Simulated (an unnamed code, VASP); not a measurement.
# TiSe2: VASP beside the unnamed code, part 2 of 2

Aim: how closely do two programs agree when they are given the same cell, functional and k mesh? The cell is taken from a series of VASP runs on this material, whose earlier steps may have relaxed, scaled or displaced it; both programs get it as it stands.

VASP 6.6.1 and the unnamed code.

So far: The structure; the unnamed code: zone-centre phonons, PBEsol.

### 3. VASP: zone-centre phonons, PBEsol

Level of this step: PBEsol, no spin polarisation; plane waves and PAW (Se, Ti_sv) (VASP).

The same cell, functional, mesh and smearing now go to VASP, with its own data sets and cutoff.

Lines of VASP's logs that name or quote its potential files are left out.

INCAR

```
SYSTEM = TiSe2
PREC = Accurate
ENCUT = 500
EDIFF = 1E-08
NELM = 100
ISMEAR = 0
SIGMA = 0.05
LREAL = .FALSE.
ALGO = Normal
GGA = PS
NBANDS = 18
LASPH = .TRUE.
LORBIT = 11
LWAVE = .FALSE.
LCHARG = .FALSE.
KPAR = 4
IBRION = 8
ISIF = 2
```

POSCAR

```
TiSe2
1.0
    3.4756418301      0.0000000000      0.0000000000
   -1.7378209150      3.0099941194      0.0000000000
    0.0000000000      0.0000000000      5.9355427400
Se Ti
2 1
Direct
    0.6666666667      0.3333333333      0.7392307447
    0.3333333333      0.6666666667      0.2607692553
    0.0000000000      0.0000000000      0.0000000000
```

KPOINTS

```
Automatic mesh
0
Gamma
14 14 8
0 0 0
```

The projector-augmented-wave data sets are Se and Ti_sv (PBE family, release 64).

Run with:

```
$ mpirun -np 4 vasp_std
```

Numbers of over 12 decimals in the logs are rounded to 6 here.

The log of the run:

```text
[banner, memory and clock lines left out]
running    4 mpi-ranks, on    1 nodes
 distrk:  each k-point on    1 cores,    4 groups
 distr:  one band on    1 cores,    1 groups

 POSCAR found type information on POSCAR SeTi
 POSCAR found :  2 types and       3 ions
|                                                                             |
|               ----> ADVICE to this user running VASP <----                  |
|                                                                             |
|     You enforced a specific xc type in the INCAR file but a different       |
|     [... a line on the potential file left out ...]
|     I HOPE YOU KNOW WHAT YOU ARE DOING!                                     |
|                                                                             |

 LDA part: xc-table for (Slater+PW92), standard interpolation
 POSCAR, INCAR and KPOINTS ok, starting setup
 FFT: planning ... GRIDC
 FFT: planning ... GRID_SOFT
 FFT: planning ... GRID
 WAVECAR not read
 entering main loop
       N       E                     dE             d eps       ncg     rms          rms(c)
DAV:   1     0.196453679327E+03    0.19645E+03   -0.11257E+04  6048   0.128E+03
DAV:   2    -0.254711752851E+01   -0.19900E+03   -0.19382E+03  6378   0.332E+02
DAV:   3    -0.216595973432E+02   -0.19112E+02   -0.18630E+02  8752   0.969E+01
DAV:   4    -0.223802106073E+02   -0.72061E+00   -0.71909E+00  7794   0.174E+01
DAV:   5    -0.224040976749E+02   -0.23887E-01   -0.23879E-01  8970   0.289E+00    0.127E+01
DAV:   6    -0.210289557400E+02    0.13751E+01   -0.32520E+01  6792   0.437E+01    0.105E+01
DAV:   7    -0.197360002885E+02    0.12930E+01   -0.20771E+01  7740   0.313E+01    0.489E+00
DAV:   8    -0.195044585205E+02    0.23154E+00   -0.27280E+00  6700   0.129E+01    0.190E+00
DAV:   9    -0.194611268803E+02    0.43332E-01   -0.31625E-01  6906   0.435E+00    0.438E-01
DAV:  10    -0.194619672689E+02   -0.84039E-03   -0.16307E-02  7590   0.102E+00    0.221E-01
DAV:  11    -0.194623657561E+02   -0.39849E-03   -0.11740E-02  8968   0.708E-01    0.197E-01
DAV:  12    -0.194616929418E+02    0.67281E-03   -0.36148E-03  8146   0.399E-01    0.311E-02
DAV:  13    -0.194617024228E+02   -0.94810E-05   -0.51627E-05  6812   0.617E-02    0.174E-02
DAV:  14    -0.194616983271E+02    0.40957E-05   -0.19070E-05  9012   0.293E-02    0.622E-03
DAV:  15    -0.194616980295E+02    0.29756E-06   -0.19524E-06  7022   0.783E-03    0.217E-03
DAV:  16    -0.194616980413E+02   -0.11784E-07   -0.19028E-07  7254   0.310E-03    0.577E-04
DAV:  17    -0.194616980106E+02    0.30661E-07   -0.21318E-08  5380   0.114E-03    0.632E-04
DAV:  18    -0.194616980180E+02   -0.73710E-08   -0.15692E-08  3894   0.893E-04
   1 F= -.19461698E+02 E0= -.19461107E+02  d E =-.118157E-02
 Linear response reoptimize wavefunctions to high precision
DAV:   1    -0.194616980156E+02    0.24429E-08   -0.12493E-09  5246   0.263E-04
DAV:   2    -0.194616980156E+02    0.31832E-11   -0.90033E-11  3718   0.920E-05
 Linear response DOF=           4
 Linear response progress:
  Degree of freedom:   1/  4
       N       E                     dE             d eps       ncg     rms          rms(c)
RMM:   1    -0.806631007617E-01   -0.80663E-01   -0.84814E-03 69743   0.149E+00
RMM:   2    -0.756887807554E-01    0.49743E-02   -0.41870E-03 53706   0.382E-01    0.750E-02
RMM:   3    -0.759899304752E-01   -0.30115E-03   -0.12379E-03 64315   0.153E-01    0.426E-02
RMM:   4    -0.764181497213E-01   -0.42822E-03   -0.35234E-04 64765   0.864E-02    0.838E-03
RMM:   5    -0.764158518303E-01    0.22979E-05   -0.99100E-05 71333   0.373E-02    0.539E-03
RMM:   6    -0.764259364113E-01   -0.10085E-04   -0.16349E-05 71299   0.159E-02    0.168E-03
RMM:   7    -0.764256403780E-01    0.29603E-06   -0.24025E-06 70485   0.733E-03    0.117E-03
RMM:   8    -0.764266582099E-01   -0.10178E-05   -0.17731E-06 69643   0.365E-03    0.667E-04
RMM:   9    -0.764294362759E-01   -0.27781E-05    0.11207E-07 72112   0.203E-03    0.130E-04
RMM:  10    -0.764282280568E-01    0.12082E-05    0.31044E-07 72661   0.109E-03    0.158E-04
RMM:  11    -0.764287143142E-01   -0.48626E-06   -0.69184E-07 73362   0.646E-04    0.335E-05
RMM:  12    -0.764287346991E-01   -0.20385E-07   -0.16920E-08 75069   0.386E-04    0.181E-05
RMM:  13    -0.764287641412E-01   -0.29442E-07   -0.23657E-07 75224   0.262E-04    0.814E-06
RMM:  14    -0.764287856916E-01   -0.21550E-07   -0.85734E-08 75155   0.201E-04    0.426E-06
RMM:  15    -0.764287805007E-01    0.51909E-08   -0.16828E-07 74850   0.167E-04    0.339E-06
RMM:  16    -0.764287815139E-01   -0.10132E-08   -0.44341E-08 75428   0.149E-04    0.364E-06
 first order change of Fermi-energy   0.45947E-04
 force on displaced ion       1 direction 1 :  -3.680  -0.001  -0.000
 Linear response progress:
  Degree of freedom:   2/  4
       N       E                     dE             d eps       ncg     rms          rms(c)
RMM:   1    -0.107968523977E+00   -0.10797E+00    0.10755E-02 14828   0.163E+00
RMM:   2    -0.101889044914E+00    0.60795E-02   -0.40969E-03 12099   0.386E-01    0.122E-01
RMM:   3    -0.102129988950E+00   -0.24094E-03   -0.11785E-03 12100   0.215E-01    0.110E-01
RMM:   4    -0.102165866730E+00   -0.35878E-04   -0.49875E-04 12731   0.144E-01    0.579E-02
RMM:   5    -0.102368149555E+00   -0.20228E-03   -0.15107E-04 14121   0.648E-02    0.141E-02
RMM:   6    -0.102371470873E+00   -0.33213E-05   -0.42738E-05 14415   0.339E-02    0.691E-03
RMM:   7    -0.102375823246E+00   -0.43524E-05   -0.87697E-06 15231   0.155E-02    0.443E-03
RMM:   8    -0.102372721318E+00    0.31019E-05   -0.17617E-06 14382   0.820E-03    0.116E-03
RMM:   9    -0.102376549700E+00   -0.38284E-05   -0.33862E-06 14610   0.424E-03    0.712E-04
RMM:  10    -0.102376583939E+00   -0.34239E-07    0.23802E-06 15178   0.217E-03    0.327E-04
RMM:  11    -0.102376562402E+00    0.21537E-07   -0.11755E-06 14965   0.124E-03    0.121E-04
RMM:  12    -0.102376330691E+00    0.23171E-06   -0.14960E-07 14988   0.701E-04    0.135E-04
RMM:  13    -0.102376345058E+00   -0.14367E-07   -0.72080E-07 14986   0.415E-04    0.893E-05
RMM:  14    -0.102376314033E+00    0.31025E-07   -0.13494E-07 15315   0.297E-04    0.365E-05
RMM:  15    -0.102376278762E+00    0.35272E-07   -0.17670E-07 15108   0.211E-04    0.155E-05
RMM:  16    -0.102376271735E+00    0.70272E-08   -0.18686E-07 15864   0.160E-04    0.861E-06
RMM:  17    -0.102376267416E+00    0.43186E-08   -0.50509E-08 15167   0.140E-04    0.573E-06
 first order change of Fermi-energy  -0.83055E-01
 force on displaced ion       1 direction 3 :  -0.000   0.000  -8.973
 Linear response progress:
  Degree of freedom:   3/  4
       N       E                     dE             d eps       ncg     rms          rms(c)
RMM:   1    -0.726076611657E+00   -0.72608E+00    0.12557E+01 15486   0.134E+02
RMM:   2    -0.695034573481E+00    0.31042E-01   -0.33699E-01 26511   0.473E+00    0.222E-01
RMM:   3    -0.692042996349E+00    0.29916E-02   -0.24056E-02 30324   0.107E+00    0.111E-01
RMM:   4    -0.692057513108E+00   -0.14517E-04   -0.15237E-02 36121   0.499E-01    0.331E-02
RMM:   5    -0.693292239637E+00   -0.12347E-02   -0.95388E-04 37271   0.171E-01    0.132E-02
RMM:   6    -0.693738959190E+00   -0.44672E-03   -0.25715E-04 38173   0.728E-02    0.236E-03
RMM:   7    -0.693776634434E+00   -0.37675E-04   -0.54531E-05 39663   0.330E-02    0.194E-03
RMM:   8    -0.693801650285E+00   -0.25016E-04   -0.23871E-05 39221   0.169E-02    0.102E-03
RMM:   9    -0.693835422927E+00   -0.33773E-04   -0.11354E-05 39546   0.898E-03    0.192E-04
RMM:  10    -0.693836577457E+00   -0.11545E-05   -0.77911E-06 40967   0.530E-03    0.151E-04
RMM:  11    -0.693842420610E+00   -0.58432E-05   -0.57673E-06 39513   0.352E-03    0.588E-05
RMM:  12    -0.693842946312E+00   -0.52570E-06   -0.48705E-06 41092   0.252E-03    0.336E-05
RMM:  13    -0.693842841166E+00    0.10515E-06   -0.39144E-06 40927   0.192E-03    0.168E-05
RMM:  14    -0.693843575732E+00   -0.73457E-06   -0.34029E-06 39757   0.156E-03    0.117E-05
[...]
RMM:  19    -0.693843867236E+00   -0.27125E-06   -0.15747E-06 35775   0.835E-04    0.194E-05
RMM:  20    -0.693843838650E+00    0.28586E-07   -0.14291E-06 41112   0.754E-04    0.237E-05
RMM:  21    -0.693843868553E+00   -0.29903E-07   -0.12110E-06 41025   0.689E-04    0.275E-05
RMM:  22    -0.693843885601E+00   -0.17048E-07   -0.11137E-06 40073   0.637E-04    0.321E-05
RMM:  23    -0.693843901386E+00   -0.15785E-07   -0.96301E-07 38193   0.594E-04    0.342E-05
RMM:  24    -0.693843920812E+00   -0.19426E-07   -0.92207E-07 36831   0.554E-04    0.370E-05
RMM:  25    -0.693843937060E+00   -0.16248E-07   -0.80065E-07 34185   0.520E-04    0.398E-05
RMM:  26    -0.693843988288E+00   -0.51228E-07   -0.78761E-07 37217   0.492E-04    0.403E-05
 first order change of Fermi-energy  -0.16242E-04
 force on displaced ion       3 direction 1 :  -3.443   0.000   0.000
 Linear response progress:
  Degree of freedom:   4/  4
       N       E                     dE             d eps       ncg     rms          rms(c)
RMM:   1    -0.754385385997E+00   -0.75439E+00    0.18817E+01  6067   0.137E+02
RMM:   2    -0.721583451257E+00    0.32802E-01   -0.31711E-01 10064   0.439E+00    0.239E-01
RMM:   3    -0.718919003077E+00    0.26644E-02   -0.28334E-02 11764   0.104E+00    0.121E-01
RMM:   4    -0.719109213066E+00   -0.19021E-03   -0.17899E-02 13580   0.467E-01    0.445E-02
RMM:   5    -0.720020199159E+00   -0.91099E-03   -0.85452E-04 14321   0.153E-01    0.227E-02
RMM:   6    -0.720572370899E+00   -0.55217E-03   -0.25788E-04 13519   0.710E-02    0.937E-03
RMM:   7    -0.720661604044E+00   -0.89233E-04   -0.65796E-05 13833   0.351E-02    0.255E-03
RMM:   8    -0.720713784506E+00   -0.52180E-04   -0.33771E-05 15245   0.186E-02    0.826E-04
RMM:   9    -0.720707470356E+00    0.63142E-05   -0.20221E-05 15049   0.105E-02    0.379E-04
RMM:  10    -0.720715689601E+00   -0.82192E-05   -0.14559E-05 15255   0.688E-03    0.145E-04
RMM:  11    -0.720718209945E+00   -0.25203E-05   -0.14168E-05 15789   0.494E-03    0.169E-04
RMM:  12    -0.720722803265E+00   -0.45933E-05   -0.11667E-05 14612   0.387E-03    0.878E-05
RMM:  13    -0.720721019254E+00    0.17840E-05   -0.97694E-06 15606   0.312E-03    0.692E-05
RMM:  14    -0.720720856310E+00    0.16294E-06   -0.63816E-06 15439   0.264E-03    0.718E-05
[...]
RMM:  19    -0.720721895694E+00   -0.14382E-06   -0.37781E-06 15911   0.151E-03    0.120E-04
RMM:  20    -0.720721914930E+00   -0.19236E-07   -0.17295E-06 14267   0.139E-03    0.155E-04
RMM:  21    -0.720721984469E+00   -0.69539E-07   -0.26643E-06 15805   0.127E-03    0.170E-04
RMM:  22    -0.720722019298E+00   -0.34828E-07   -0.40316E-06 14281   0.118E-03    0.198E-04
RMM:  23    -0.720722119434E+00   -0.10014E-06   -0.61199E-06 16018   0.109E-03    0.212E-04
RMM:  24    -0.720722135974E+00   -0.16540E-07   -0.46722E-06 15798   0.101E-03    0.225E-04
RMM:  25    -0.720722207038E+00   -0.71064E-07   -0.42634E-06 15044   0.940E-04    0.240E-04
RMM:  26    -0.720722209636E+00   -0.25977E-08   -0.23239E-06 14923   0.878E-04    0.253E-04
 first order change of Fermi-energy   0.13394E-02
 force on displaced ion       3 direction 3 :  -0.000   0.000 -12.908
 Linear response finished
```

Hardware: 4 MPI ranks of AMD EPYC 7R43 (Zen 3), shared host.

From OUTCAR (step 3):

```text
ion  position               nearest neighbor table
   1  0.667  0.333  0.739-   3 2.53   3 2.53   3 2.53
   2  0.333  0.667  0.261-   3 2.53   3 2.53   3 2.53
   3  0.000  0.000  0.000-   1 2.53   2 2.53   1 2.53   2 2.53   1 2.53   2 2.53

  LATTYP: Found a hexagonal cell.
 ALAT       =     3.4756418301
 C/A-ratio  =     1.7077544322

 Subroutine GETGRP returns: Found 12 space group operations
 (whereof 12 operations were pure point group operations)

The static configuration has the point symmetry D_3d.

 Found    168 irreducible k-points:

   k-points           NKPTS =    168   k-points in BZ     NKDIM =    168   number of bands    NBANDS=     18

   dimension x,y,z NGX =    28 NGY =   28 NGZ =   48
   dimension x,y,z NGXF=    56 NGYF=   56 NGZF=   96

   ENCUT  =  500.0 eV  36.75 Ry    6.06 a.u.   6.34  6.34 10.82*2*pi/ulx,y,z

   NELECT =      24.0000    total number of electrons

 k-points in reciprocal lattice and weights: Automatic mesh
   0.00000000  0.00000000  0.00000000       0.001
   0.07142857 -0.00000000  0.00000000       0.004
   0.14285714  0.00000000  0.00000000       0.004
   0.21428571 -0.00000000  0.00000000       0.004
   0.28571429  0.00000000  0.00000000       0.004
   0.35714286  0.00000000  0.00000000       0.004
   0.42857143 -0.00000000  0.00000000       0.004
   0.50000000 -0.00000000  0.00000000       0.002
   0.07142857  0.07142857  0.00000000       0.004
[...]
0.28571429  0.28571429  0.50000000       0.004
   0.35714286  0.28571429  0.50000000       0.004

 average (electrostatic) potential at core
       1 -52.7525       2 -52.7525       3 -76.1495

  Total       -0.0041038     -0.0041038      0.0337426     -0.0000000      0.0000000      0.0000000
  in kB       -0.1058860     -0.1058860      0.8706176     -0.0000000      0.0000000      0.0000000
  external PRESSURE =       0.2196152 kB  Pullay stress =       0.0000000 kB

  energy-cutoff  :      500.00
  volume of cell :       62.10
      direct lattice vectors                 reciprocal lattice vectors
     3.475641830  0.000000000  0.000000000     0.287716643  0.166113281  0.000000000
    -1.737820915  3.009994119  0.000000000     0.000000000  0.332226563  0.000000000
     0.000000000  0.000000000  5.935542740     0.000000000  0.000000000  0.168476590

 POSITION                                       TOTAL-FORCE (eV/Angst)
 -----------------------------------------------------------------------------------
      1.73782      1.00333      4.38774        -0.000000      0.000000      0.000007
     -0.00000      2.00666      1.54781         0.000000     -0.000000     -0.000007
      0.00000      0.00000      0.00000        -0.000000      0.000000      0.000000
 -----------------------------------------------------------------------------------
    total drift:                               -0.000000      0.000000      0.000000

 Eigenvectors and eigenvalues of the dynamical matrix
 ----------------------------------------------------

   1 f  =    9.266103 THz    58.220640 2PiTHz  309.083912 cm-1    38.321504 meV
             X         Y         Z           dx          dy          dz
      1.737821  1.003331  4.387736     0.000000    0.000000   -0.341030
     -0.000000  2.006663  1.547807     0.000000    0.000000   -0.341030
      0.000000  0.000000  0.000000    -0.000000   -0.000000    0.876012

   2 f  =    5.964368 THz    37.475229 2PiTHz  198.949899 cm-1    24.666633 meV
             X         Y         Z           dx          dy          dz
      1.737821  1.003331  4.387736     0.000000    0.000000    0.707107
     -0.000000  2.006663  1.547807    -0.000000    0.000000   -0.707107
      0.000000  0.000000  0.000000    -0.000000   -0.000000    0.000000

   3 f  =    4.782606 THz    30.050003 2PiTHz  159.530580 cm-1    19.779262 meV
             X         Y         Z           dx          dy          dz
      1.737821  1.003331  4.387736    -0.096124   -0.326520    0.000000
     -0.000000  2.006663  1.547807    -0.096124   -0.326520   -0.000000
      0.000000  0.000000  0.000000     0.247535    0.840843    0.000000

   4 f  =    4.782606 THz    30.050003 2PiTHz  159.530580 cm-1    19.779262 meV
             X         Y         Z           dx          dy          dz
      1.737821  1.003331  4.387736    -0.326520    0.096124    0.000000
     -0.000000  2.006663  1.547807    -0.326520    0.096124   -0.000000
      0.000000  0.000000  0.000000     0.840843   -0.247535   -0.000000

   5 f  =    4.181041 THz    26.270257 2PiTHz  139.464523 cm-1    17.291389 meV
             X         Y         Z           dx          dy          dz
      1.737821  1.003331  4.387736    -0.199691   -0.678324   -0.000000
     -0.000000  2.006663  1.547807     0.199691    0.678324    0.000000
      0.000000  0.000000  0.000000     0.000000   -0.000000   -0.000000

   6 f  =    4.181041 THz    26.270257 2PiTHz  139.464523 cm-1    17.291389 meV
             X         Y         Z           dx          dy          dz
      1.737821  1.003331  4.387736     0.678324   -0.199691   -0.000000
     -0.000000  2.006663  1.547807    -0.678324    0.199691    0.000000
      0.000000  0.000000  0.000000    -0.000000    0.000000    0.000000

   7 f/i=    0.000550 THz     0.003456 2PiTHz    0.018349 cm-1     0.002275 meV
             X         Y         Z           dx          dy          dz
      1.737821  1.003331  4.387736    -0.000000    0.000000    0.619434
     -0.000000  2.006663  1.547807    -0.000000    0.000000    0.619434
      0.000000  0.000000  0.000000    -0.000000    0.000000    0.482289

   8 f/i=    0.005343 THz     0.033572 2PiTHz    0.178227 cm-1     0.022097 meV
             X         Y         Z           dx          dy          dz
      1.737821  1.003331  4.387736    -0.573173    0.235833   -0.000000
     -0.000000  2.006663  1.547807    -0.573173    0.235833   -0.000000
      0.000000  0.000000  0.000000    -0.445154    0.183160   -0.000000

   9 f/i=    0.005343 THz     0.033572 2PiTHz    0.178227 cm-1     0.022097 meV
             X         Y         Z           dx          dy          dz
      1.737821  1.003331  4.387736     0.235833    0.573173   -0.000000
     -0.000000  2.006663  1.547807     0.235833    0.573173   -0.000000
      0.000000  0.000000  0.000000     0.183160    0.445154   -0.000000

 ELASTIC MODULI CONTR FROM IONIC RELAXATION (kBar)
 Direction    XX          YY          ZZ          XY          YZ          ZX
 --------------------------------------------------------------------------------
 XX        -334.5709   -229.1278   -535.7416     -0.0000    178.2436      0.0000
 YY        -229.1278   -334.5709   -535.7416     -0.0000   -178.2436     -0.0000
 ZZ        -535.7416   -535.7416  -1018.3421     -0.0000      0.0000     -0.0000
 XY          -0.0000     -0.0000     -0.0000    -52.7216     -0.0000    161.9064
 YZ         178.2436   -178.2436      0.0000     -0.0000   -602.6147     -0.0000
 ZX           0.0000     -0.0000     -0.0000    161.9064     -0.0000   -497.2098
 --------------------------------------------------------------------------------
```

### 4. Differences

Known differences besides the potentials themselves: the data sets hold 44 valence electrons in the unnamed code (default PAW (the set named soft_2) files) and 24 in VASP; the cutoff is 420 eV in the unnamed code and 500 eV in VASP; the unnamed code makes its cores anew for this functional, VASP keeps those of its PBE data sets. Total energies have different zeros and are not compared.

Compared:

```csv
quantity,unnamed code,VASP,difference
optical mode 1 to 2 (cm⁻¹),139.1,139.5,-0.30 %
optical mode 3 to 4 (cm⁻¹),157.4,159.5,-1.34 %
optical mode 5 (cm⁻¹),198.7,198.9,-0.15 %
optical mode 6 (cm⁻¹),307.8,309.1,-0.41 %
```

Modes are paired by rising frequency and degeneracy, not by their patterns, so a pair may still set unlike modes beside each other.

### 5. Results

```
r.m.s. difference of the optical zone-centre modes, each program's sorted by frequency (zone-centre phonons, PBEsol) : 1.4 cm⁻¹
difference in optical mode 3 to 4 (zone-centre phonons, PBEsol)                                                      : -1.3 %
```

The r.m.s. difference of the optical zone-centre modes, each program's sorted by frequency is 1.4 cm⁻¹ (zone-centre phonons, PBEsol). Among the rows given in per cent, the largest difference of the zone-centre phonons, PBEsol pair is in optical mode 3 to 4, -1.3 %. How closely two codes agree says nothing of how well the functional describes the real material.

[Lines on the potential files, build, host, timing and source positions are cut from VASP's logs without a mark.]

[Logs are printed without paths, hosts, clocks, repeated set-up lines and the standing remarks that a program may print on its own settings, such as how far it seeks lower states.]

[Hosts, paths, dates, database ids (printed as entryN), source tags and the programs' standing remarks are cut or masked in the printed files.]
